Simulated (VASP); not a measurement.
# KNaCl2 (R-3m) in VASP: notebook, part 2 of 2

VASP 6.6.1. The steps go on from the part before.

**3. Single point, PBEsol**

Input file INCAR:

```
SYSTEM = KNaCl2
ALGO = Normal ; EDIFF = 1E-6
ENCUT = 520 ; GGA = PS
ISIF = 2 ; ISMEAR = -1
LASPH = .TRUE. ; LCHARG = .TRUE.
LELF = .TRUE. ; LREAL = .FALSE.
LVHAR = .TRUE. ; LWAVE = .FALSE.
NBANDS = 23 ; NELM = 80
PREC = Accurate ; SIGMA = 0.35
```

Input file KPOINTS:

```
k-points
0
G
  6 6 6
  0 0 0
```

Input file POSCAR:

```
KNaCl2
1.0
    1.9618108761      1.1326520374      7.7972827207
   -1.9618108761      1.1326520374      7.7972827207
    0.0000000000     -2.2653040748      7.7972827207
K Na Cl
1 1 2
Direct
    0.5000000000      0.5000000000      0.5000000000
    0.0000000000      0.0000000000      0.0000000000
    0.7332249985      0.7332249985      0.7332249985
    0.2667750015      0.2667750015      0.2667750015
```

Potentials or basis: VASP PAW PBE potentials, release 64 (K_sv, Na_pv, Cl).

Run with:

```sh
$ cat potpaw_PBE.64/K_sv/POTCAR potpaw_PBE.64/Na_pv/POTCAR potpaw_PBE.64/Cl/POTCAR > POTCAR
$ mpirun -np 1 vasp_std > vasp.out
```

OUTCAR:

```text
SYSTEM = KNaCl2
   EDIFF = 1E-6
   ENCUT = 520
   GGA = PS
   ISIF = 2
   ISMEAR = -1
   LASPH = .TRUE.
   LREAL = .FALSE.
   NELM = 80
   PREC = Accurate

 ion  position               nearest neighbor table
   1  0.500  0.500  0.500-
   2  0.000  0.000  0.000-
   3  0.733  0.733  0.733-
   4  0.267  0.267  0.267-

  LATTYP: Found a trigonal (rhomboedric) cell.
 ALAT       =     8.1196810515
[... 819 lines left out ...]

  FORCE on cell =-STRESS in cart. coord.  units (eV):
  Direction    XX          YY          ZZ          XY          YZ          ZX
  --------------------------------------------------------------------------------------
  -------------------------------------------------------------------------------------
  Total        1.0780149      1.0780149     -2.5546230      0.0000000      0.0000000      0.0000000
  in kB       16.6144959     16.6144959    -39.3721578      0.0000000      0.0000000      0.0000000
  external PRESSURE =      -2.0477220 kB  Pullay stress =       0.0000000 kB

 VOLUME and BASIS-vectors are now :
 -----------------------------------------------------------------------------
  energy-cutoff  :      520.00
  volume of cell :      103.96
      direct lattice vectors                 reciprocal lattice vectors
     1.961810876  1.132652037  7.797282721     0.254866565  0.147147280  0.042749935
    -1.961810876  1.132652037  7.797282721    -0.254866565  0.147147280  0.042749935
     0.000000000 -2.265304075  7.797282721     0.000000000 -0.294294560  0.042749935

 POSITION                                       TOTAL-FORCE (eV/Angst)
 -----------------------------------------------------------------------------------
      0.00000      0.00000     11.69592        -0.000000     -0.000000      0.000000
      0.00000      0.00000      0.00000         0.000000     -0.000000      0.000000
      0.00000      0.00000     17.15149         0.000000      0.000000      0.723887
      0.00000      0.00000      6.24036         0.000000      0.000000     -0.723887
 -----------------------------------------------------------------------------------
    total drift:                               -0.000000     -0.000000      0.000000

  FREE ENERGIE OF THE ION-ELECTRON SYSTEM (eV)
  ---------------------------------------------------
  free  energy   TOTEN  =       -13.6380234394 eV

  energy  without entropy=      -13.6309102987  energy(sigma->0) =      -13.63446687
```

It took 3.2 min on 1 thread of Intel Xeon Platinum 8488C (Sapphire Rapids), shared host; peak memory 0.49 GiB.

What came out:

```yaml
Free_energy: -13.6380 eV
Pressure: -0.2 GPa
Largest_force: 0.724 eV/Å
Band_gap_on_the_k_mesh: 4.03 eV
```

Forces on the atoms (eV/Å):
```
K    0.000  0.000  0.000
Na   0.000  0.000  0.000
Cl   0.000  0.000  0.724
Cl   0.000  0.000 -0.724
```

Levels at points of the mesh, in eV from the valence-band top:
```tsv
k point	band 11	band 12	band 13	band 14	band 15	band 16	band 17	band 18	band 19	band 20
(0.00, 0.00, 0.00)	-0.51	-0.22	-0.22	0.00	0.00	4.03	6.75	7.19	8.35	8.35
(0.50, 0.00, 0.00)	-1.70	-1.02	-0.69	-0.56	-0.30	5.93	7.37	7.40	8.61	8.70
(0.50, 0.50, 0.00)	-1.61	-0.83	-0.78	-0.51	-0.35	5.67	6.75	7.54	8.70	9.60
(0.50, 0.50, 0.50)	-1.01	-0.17	-0.17	-0.05	-0.05	4.75	6.24	6.92	8.44	8.44
```

Caveat: the stress differs along the axes, from -4 to 2 GPa; so wide a smearing shifts energies and pressures; the PAW data sets were made with another functional, which shifts forces and pressure a little. A k mesh can miss the band edges.

**4. Single point, PBEsol**

Input file INCAR:

```
  PREC = Accurate
  ENCUT = 520
  EDIFF = 1E-6
  ISMEAR = -1
  SIGMA = 0.35
  LREAL = False
  LASPH = True
  NELM = 80
  ALGO = Normal
  ISIF = 2
  LWAVE = False
  LCHARG = False
  GGA = PS
  NBANDS = 23
```

Input file KPOINTS:

```
regular mesh
0
Gamma
  6 6 6
```

Input file POSCAR:

```
KNaCl2
1.0
    2.2457191291      1.2965665437      5.9504071192
   -2.2457191291      1.2965665437      5.9504071192
    0.0000000000     -2.5931330875      5.9504071192
K Na Cl
1 1 2
Direct
    0.5000000000      0.5000000000      0.5000000000
    0.0000000000      0.0000000000      0.0000000000
    0.7493199689      0.7493199689      0.7493199689
    0.2506800311      0.2506800311      0.2506800311
```

Run with:

```sh
$ cat potpaw_PBE.64/K_sv/POTCAR potpaw_PBE.64/Na_pv/POTCAR potpaw_PBE.64/Cl/POTCAR > POTCAR
$ mpirun -np 1 vasp_std > vasp.out
```

It took 84 s on 1 thread of Intel Xeon Platinum 8488C (Sapphire Rapids), shared host; peak memory 0.34 GiB.

Results (log left out):

| Property | Result |
| --- | --- |
| Free energy | -13.7518 eV |
| Pressure | 0.2 GPa |
| Largest force | 0.442 eV/Å |
| Band gap on the k mesh | 4.54 eV |

Forces in eV/Å, atoms in the order of the input:
```
K    0.000  0.000  0.000
Na   0.000  0.000  0.000
Cl   0.000  0.000 -0.442
Cl   0.000  0.000  0.442
```

Stress tensor (GPa, compression positive):
```
-0.48  0.00  0.00
 0.00 -0.48  0.00
 0.00  0.00  1.48
```

Levels at points of the mesh, in eV from the valence-band top:
| k point | band 13 | band 14 | band 15 | band 16 | band 17 | band 18 |
| --- | --- | --- | --- | --- | --- | --- |
| (0.00, 0.00, 0.00) | -0.39 | -0.39 | 0.00 | 4.54 | 6.86 | 8.17 |
| (0.50, 0.00, 0.00) | -0.91 | -0.63 | -0.62 | 7.02 | 7.21 | 8.12 |
| (0.50, 0.50, 0.00) | -0.63 | -0.36 | -0.29 | 6.41 | 7.06 | 7.43 |
| (0.50, 0.50, 0.50) | -0.79 | -0.59 | -0.59 | 5.99 | 6.31 | 8.36 |

Caveat: so wide a smearing shifts energies and pressures; the PAW data sets were made with another functional, which shifts forces and pressure a little.

**5. Summary**

```csv
cell,gap on the mesh (eV),pressure (GPa),largest force (eV/Å)
"a = 7.853 Å, angles 29.5°, 4 atoms, atomic positions A",4.75,0.0,0.28
"a = 8.120 Å, angles 28.0°, 4 atoms, atomic positions B",4.03,-0.2,0.72
"a = 6.491 Å, angles 40.5°, 4 atoms, atomic positions C",4.54,0.2,0.44
```

Alike in all rows: task single point; level PBEsol; potentials or basis VASP PAW PBE potentials, release 64 (K_sv, Na_pv, Cl); no spin polarisation; k mesh 6 × 6 × 6; cutoff (eV) 520; smearing fermi-dirac 0.35 eV.

Caveats: so wide a smearing shifts energies and pressures; the PAW data sets were made with another functional, which shifts forces and pressure a little; the stress differs along the axes, from -4 to 2 GPa (at least some runs).

Absolute energies hang on the potentials; compare differences alone.
